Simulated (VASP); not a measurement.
# AlRh (Pm-3m) in VASP: further runs

The runs below take AlRh through relaxation of cell and atoms, with PBEsol.

Everything below comes from runs of VASP 6.6.1. Logs are shortened: lines on timing, memory, paths and dates and some standing lists are left out, and cuts for length are marked.

## 1. The cell of the first run

The structure is cubic, space group Pm-3m (No. 221). The conventional cell has a = 2.972 Å, b = 2.972 Å, c = 2.972 Å, α = 90.00°, β = 90.00°, γ = 90.00°. Al (site symmetry m-3m) has 8 Rh at 2.57 Å and 6 Al at 2.97 Å within 3.4 Å. Rh (site symmetry m-3m) has 8 Al at 2.57 Å and 6 Rh at 2.97 Å within 3.4 Å.

## 2. Relaxation of cell and atoms, PBEsol, target pressure 1 GPa, at which the enthalpy is minimised

INCAR

```
  PREC = Accurate
  ENCUT = 600
  EDIFF = 1E-7
  ISMEAR = -1
  SIGMA = 0.08
  LREAL = F
  LASPH = T
  NELM = 80
  ALGO = Normal
  ISIF = 3
  LWAVE = F
  LCHARG = F
  GGA = PS
  IBRION = 2
  NSW = 100
  EDIFFG = -0.002
  PSTRESS = 10.0
```

KPOINTS

```
regular mesh
0
Gamma
  16 16 16
```

POSCAR

```
AlRh
1.0
    2.9723302867      0.0000000000      0.0000000000
    0.0000000000      2.9723302867      0.0000000000
    0.0000000000      0.0000000000      2.9723302867
Al Rh
1 1
Direct
    0.0000000000      0.0000000000      0.0000000000
    0.5000000000      0.5000000000      0.5000000000
```

Potentials or basis: VASP PAW PBE potentials, release 64 (Al, Rh_pv).

The run is started by

```bash
cat potpaw_PBE.64/Al/POTCAR potpaw_PBE.64/Rh_pv/POTCAR > POTCAR
mpirun -np 1 vasp_std > vasp.out
```

OUTCAR:

```text
PREC = Accurate
   ENCUT = 600
   EDIFF = 1E-7
   ISMEAR = -1
   LREAL = F
   LASPH = T
   NELM = 80
   ISIF = 3
   GGA = PS
   IBRION = 2
   NSW = 100
   EDIFFG = -0.002
   PSTRESS = 10.0

 ion  position               nearest neighbor table
   1  0.000  0.000  0.000-   2 2.57   2 2.57   2 2.57   2 2.57   2 2.57   2 2.57   2 2.57   2 2.57

   2  0.500  0.500  0.500-   1 2.57   1 2.57   1 2.57   1 2.57   1 2.57   1 2.57   1 2.57   1 2.57

  LATTYP: Found a simple cubic cell.
 ALAT       =     2.9723302867

  Lattice vectors:

 A1 = (   2.9723302867,   0.0000000000,   0.0000000000)
 A2 = (   0.0000000000,   2.9723302867,   0.0000000000)
 A3 = (   0.0000000000,   0.0000000000,   2.9723302867)

Analysis of symmetry for initial positions (statically):
=====================================================================
 Subroutine PRICEL returns:
 Original cell was already a primitive cell.

 Routine SETGRP: Setting up the symmetry group for a
 simple cubic supercell.

 Subroutine GETGRP returns: Found 48 space group operations
 (whereof 48 operations were pure point group operations)
 out of a pool of 48 trial point group operations.

The static configuration has the point symmetry O_h .

Analysis of symmetry for dynamics (positions and initial velocities):
=====================================================================
 Subroutine PRICEL returns:
 Original cell was already a primitive cell.

 Routine SETGRP: Setting up the symmetry group for a
 simple cubic supercell.

 Subroutine GETGRP returns: Found 48 space group operations
 (whereof 48 operations were pure point group operations)
 out of a pool of 48 trial point group operations.

The dynamic configuration has the point symmetry O_h .

 Subroutine INISYM returns: Found 48 space group operations
 (whereof 48 operations are pure point group operations),
 and found     1 'primitive' translations

----------------------------------------------------------------------------------------

                                     Primitive cell

  volume of cell :      26.2598

  direct lattice vectors                    reciprocal lattice vectors
     2.972330287  0.000000000  0.000000000     0.336436366  0.000000000  0.000000000
     0.000000000  2.972330287  0.000000000     0.000000000  0.336436366  0.000000000
     0.000000000  0.000000000  2.972330287     0.000000000  0.000000000  0.336436366

  length of vectors
     2.972330287  2.972330287  2.972330287     0.336436366  0.336436366  0.336436366

  position of ions in fractional coordinates (direct lattice)
     0.000000000  0.000000000  0.000000000
     0.500000000  0.500000000  0.500000000

  ion indices of the primitive-cell ions
   primitive index   ion index
                 1           1
                 2           2

----------------------------------------------------------------------------------------

 KPOINTS: regular mesh

Automatic generation of k-mesh.
 Grid dimensions read from file:
 generate k-points for:   16   16   16

 Generating k-lattice:

  Cartesian coordinates                     Fractional coordinates (reciprocal lattice)
     0.021027273  0.000000000  0.000000000     0.062500000  0.000000000  0.000000000
     0.000000000  0.021027273  0.000000000     0.000000000  0.062500000  0.000000000
     0.000000000  0.000000000  0.021027273     0.000000000  0.000000000  0.062500000

  Length of vectors
     0.021027273  0.021027273  0.021027273

  Shift w.r.t. Gamma in fractional coordinates (k-lattice)
     0.000000000  0.000000000  0.000000000

 Subroutine IBZKPT returns following result:
 ===========================================

 Found    165 irreducible k-points:

 Following reciprocal coordinates:
            Coordinates               Weight
  0.000000  0.000000  0.000000      1.000000
  0.062500  0.000000  0.000000      6.000000
  0.125000  0.000000  0.000000      6.000000
  0.187500  0.000000  0.000000      6.000000
  0.250000  0.000000  0.000000      6.000000
  0.312500  0.000000  0.000000      6.000000
[... 16 lines left out ...]
  0.437500  0.125000  0.000000     24.000000
  0.500000  0.125000  0.000000     12.000000
 [... further k-points ...]
   k-points           NKPTS =    165   k-points in BZ     NKDIM =    165   number of bands    NBANDS=     13
   number of dos      NEDOS =    301   number of ions     NIONS =      2
   total plane-waves  NPLWV =  13824
   dimension x,y,z NGX =    24 NGY =   24 NGZ =   24
   dimension x,y,z NGXF=    48 NGYF=   48 NGZF=   48
   ions per type =               1   1
   NGX,Y,Z   is equivalent  to a cutoff of  13.42, 13.42, 13.42 a.u.
   NGXF,Y,Z  is equivalent  to a cutoff of  26.85, 26.85, 26.85 a.u.
 SYSTEM =  unknown system
   PREC   = accura    normal or accurate (medium, high low for compatibility)
   ISTART =      0    job   : 0-new  1-cont  2-samecut
   ICHARG =      2    charge: 1-file 2-atom 10-const
   ISPIN  =      1    spin polarized calculation?
   LNONCOLLINEAR =      F non collinear calculations
   LSORBIT =      F    spin-orbit coupling
   LASPH  =      T    aspherical Exc in radial PAW
   ENCUT  =  600.0 eV  44.10 Ry    6.64 a.u.   5.94  5.94  5.94*2*pi/ulx,y,z
   NELM   =     80;   NELMIN=  2; NELMDL= -5     # of ELM steps
   EDIFF  = 0.1E-06   stopping-criterion for ELM
   LREAL  =      F    real-space projection
   EDIFFG = -.2E-02   stopping-criterion for IOM
   NSW    =    100    number of steps for IOM
   IBRION =      2    ionic relax: 0-MD 1-quasi-New 2-CG
   NFREE  =      1    steps in history (QN), initial steepest desc. (CG)
   ISIF   =      3    stress and relaxation
   ISYM   =      2    0-nonsym 1-usesym 2-fastsym
   POTIM  = 0.5000    time-step for ionic-motion
   TEBEG  =    0.0;   TEEND  =   0.0 temperature during run
   PSTRESS=   10.0 pullay stress
   NELECT =      18.0000    total number of electrons
   NUPDOWN=      -1.0000    fix difference up-down
   EMIN   =  10.00;   EMAX   =-10.00  energy-range for DOS
   EFERMI =   0.00;   METHOD = LEGACY
   ISMEAR =    -1;   SIGMA  =   0.08  broadening in eV -4-tet -1-fermi 0-gaus
   EFERMI_NEDOS =   21; number of points for ismear=-14 and -15
   IALGO  =     38    algorithm
   IMIX   =      4    mixing-type and parameters
     AMIX     =   0.40;   BMIX     =  1.00
     AMIX_MAG =   1.60;   BMIX_MAG =  1.00
  volume/ion in A,a.u.               =      13.13        88.60
  Fermi-wavevector in a.u.,A,eV,Ry     =   1.443451  2.727726 28.348415  2.083550
  Thomas-Fermi vector in A             =   2.561857
   LORBIT       =      0    0 simple, 1 ext, 2 COOP (PROOUT), +10 PAW based schemes
   GGA     = PS    functional components
   LHFCALC =     F    Hartree Fock is set to
   AEXX    =    0.0000 exact exchange contribution
   IVDW    =     0    specifies the selected vdW correction
   LEPSILON=     F    determine dielectric tensor
   LRPA    =     F    only Hartree local field effects (RPA)
 conjugate gradient relaxation of ions
 non-spin polarized calculation
  energy-cutoff  :      600.00
  volume of cell :       26.26
 maximum number of plane-waves:       912
 NGX is ok and might be reduce to    24
   NGX = 11   NGY = 11   NGZ = 11

--------------------------------------- Ionic step        1  -------------------------------------------

 number of electron      17.9999997 magnetization

 Free energy of the ion-electron system (eV)
  ---------------------------------------------------
  ext. energy  EPLUGINS =         0.00000000
  ---------------------------------------------------
  free energy    TOTEN  =       -14.41598020 eV

  energy without entropy =      -14.40452916  energy(sigma->0) =      -14.41025468

------------------------ aborting loop because EDIFF is reached ----------------------------------------

  FORCE on cell =-STRESS in cart. coord.  units (eV):
  Direction    XX          YY          ZZ          XY          YZ          ZX
  --------------------------------------------------------------------------------------
  -------------------------------------------------------------------------------------
  Total        0.0050225      0.0050225      0.0050225      0.0000000      0.0000000     -0.0000000
  in kB        0.3064356      0.3064356      0.3064356      0.0000000      0.0000000     -0.0000000
  external PRESSURE =      -9.6935644 kB  Pullay stress =      10.0000000 kB

 VOLUME and BASIS-vectors are now :
 -----------------------------------------------------------------------------
  energy-cutoff  :      600.00
  volume of cell :       26.26
      direct lattice vectors                 reciprocal lattice vectors
     2.972330287  0.000000000  0.000000000     0.336436366  0.000000000  0.000000000
     0.000000000  2.972330287  0.000000000     0.000000000  0.336436366  0.000000000
     0.000000000  0.000000000  2.972330287     0.000000000  0.000000000  0.336436366
[... 46 lines left out ...]
  FREE ENERGIE OF THE ION-ELECTRON SYSTEM (eV)
  ---------------------------------------------------
  free  energy   TOTEN  =       -14.4135952029 eV

  energy  without entropy=      -14.4023917540  energy(sigma->0) =      -14.40799348

  enthalpy is  TOTEN    =       -14.2515717368 eV   P V=        0.1620234661

--------------------------------------- Ionic step        3  -------------------------------------------

 number of electron      17.9999999 magnetization

 Free energy of the ion-electron system (eV)
  ---------------------------------------------------
  ext. energy  EPLUGINS =         0.00000000
  ---------------------------------------------------
  free energy    TOTEN  =       -14.41560114 eV

  energy without entropy =      -14.40424868  energy(sigma->0) =      -14.40992491

 E-fermi :  11.7242     XC(G=0): -12.8166

 val. band max:       11.7175043889   @ k =   0.5000   0.3750   0.2500
 cond. band min:      11.7320952339   @ k =   0.5000   0.4375   0.1875
 fundamental gap:      0.0145908449
 Fermi energy:        11.7241827930

 k-point     1 :       0.0000    0.0000    0.0000
  band No.  band energies     occupation
      1     -35.0017      2.00000
      2     -35.0017      2.00000
      3     -35.0017      2.00000
      4       0.7666      2.00000
      5       6.6469      2.00000
      6       6.6469      2.00000
      7       9.9848      2.00000
      8       9.9848      2.00000
      9       9.9848      2.00000
     10      16.7752      0.00000
     11      16.7752      0.00000
     12      16.7752      0.00000
     13      21.3350      0.00000

 k-point     2 :       0.0625    0.0000    0.0000
  band No.  band energies     occupation
      1     -35.0076      2.00000
      2     -35.0012      2.00000
      3     -35.0012      2.00000
      4       0.8416      2.00000
      5       6.6707      2.00000
      6       6.6740      2.00000
      7       9.9077      2.00000
      8       9.9077      2.00000
      9       9.9927      2.00000
     10      16.3364      0.00000
     11      16.9130      0.00000
[... 339 lines left out ...]
 k-point    24 :       0.5000    0.1250    0.0000
  band No.  band energies     occupation
      1     -35.1541      2.00000
      2     -35.0107      2.00000
      3     -34.9867      2.00000
      4       4.8785      2.00000
      5       4.9405      2.00000
      6       7.5061      2.00000
      7       8.4927      2.00000
      8       8.5006      2.00000
      9       9.9574      2.00000
     10      11.9869      0.07227
     11      18.2733      0.00000
     12      20.1542      0.00000
     13      22.2476      0.00000

 [... further k-points ...]
[... 5 lines left out ...]
  --------------------------------------------------------------------------------------
  -------------------------------------------------------------------------------------
  Total        0.1637667      0.1637667      0.1637667      0.0000000     -0.0000000     -0.0000000
  in kB       10.0372361     10.0372361     10.0372361      0.0000000     -0.0000000     -0.0000000
  external PRESSURE =       0.0372361 kB  Pullay stress =      10.0000000 kB

 VOLUME and BASIS-vectors are now :
 -----------------------------------------------------------------------------
  energy-cutoff  :      600.00
  volume of cell :       26.14
      direct lattice vectors                 reciprocal lattice vectors
     2.967841607 -0.000000000 -0.000000000     0.336945205 -0.000000000 -0.000000000
     0.000000000  2.967841607 -0.000000000     0.000000000  0.336945205 -0.000000000
     0.000000000  0.000000000  2.967841607     0.000000000  0.000000000  0.336945205

 POSITION                                       TOTAL-FORCE (eV/Angst)
 -----------------------------------------------------------------------------------
      0.00000      0.00000      0.00000         0.000000     -0.000000      0.000000
      1.48392      1.48392      1.48392        -0.000000      0.000000      0.000000
 -----------------------------------------------------------------------------------
    total drift:                                0.000000     -0.000000     -0.000000

  FREE ENERGIE OF THE ION-ELECTRON SYSTEM (eV)
  ---------------------------------------------------
  free  energy   TOTEN  =       -14.4156011388 eV

  energy  without entropy=      -14.4042486842  energy(sigma->0) =      -14.40992491

  enthalpy is  TOTEN    =       -14.2524419359 eV   P V=        0.1631592029

 reached required accuracy - stopping structural energy minimisation
```

Wall time 1.7 min (1 thread of AMD EPYC 7R13, shared host); peak memory 0.17 GiB.

Results:

```yaml
Free_energy: -14.4156 eV
Relaxed_volume: 13.07 Å³/atom
Relaxed_cell: a = 2.968 Å, b = 2.968 Å, c = 2.968 Å, α = 90.00°, β = 90.00°, γ = 90.00°
Space_group_after_relaxing_to_0.1_Å: Pm-3m (No. 221)
Energy_change_on_relaxing_the_run_minimises_the_enthalpy: +0.2 meV/atom
Ionic_steps: 3
Pressure_after_relaxing: 1.0 GPa
Band_gap_on_the_k_mesh: zero (bands 9 and 10 overlap by 2.57 eV)
```

The path:
```csv
step,energy change (eV),largest force (eV/Å),pressure (GPa),volume (Å³)
1,0.0000,0.0000,0.03,26.26
2,0.0024,0.0000,2.55,25.96
3,0.0004,0.0000,1.00,26.14
```

Final structure:
```
Al Rh
1.0
     2.96784    0.00000    0.00000
     0.00000    2.96784    0.00000
     0.00000    0.00000    2.96784
Al Rh
1 1
Direct
  0.00000 0.00000 0.00000
  0.50000 0.50000 0.50000
```

Caveat: the cell is relaxed towards a set pressure, so the run minimises the enthalpy, not the energy; the PAW data sets were made with another functional, which shifts forces and pressure a little.

(Continued in part 2 of 2.)

The gap in the log of VASP goes by the Fermi energy; the results here count the filled bands.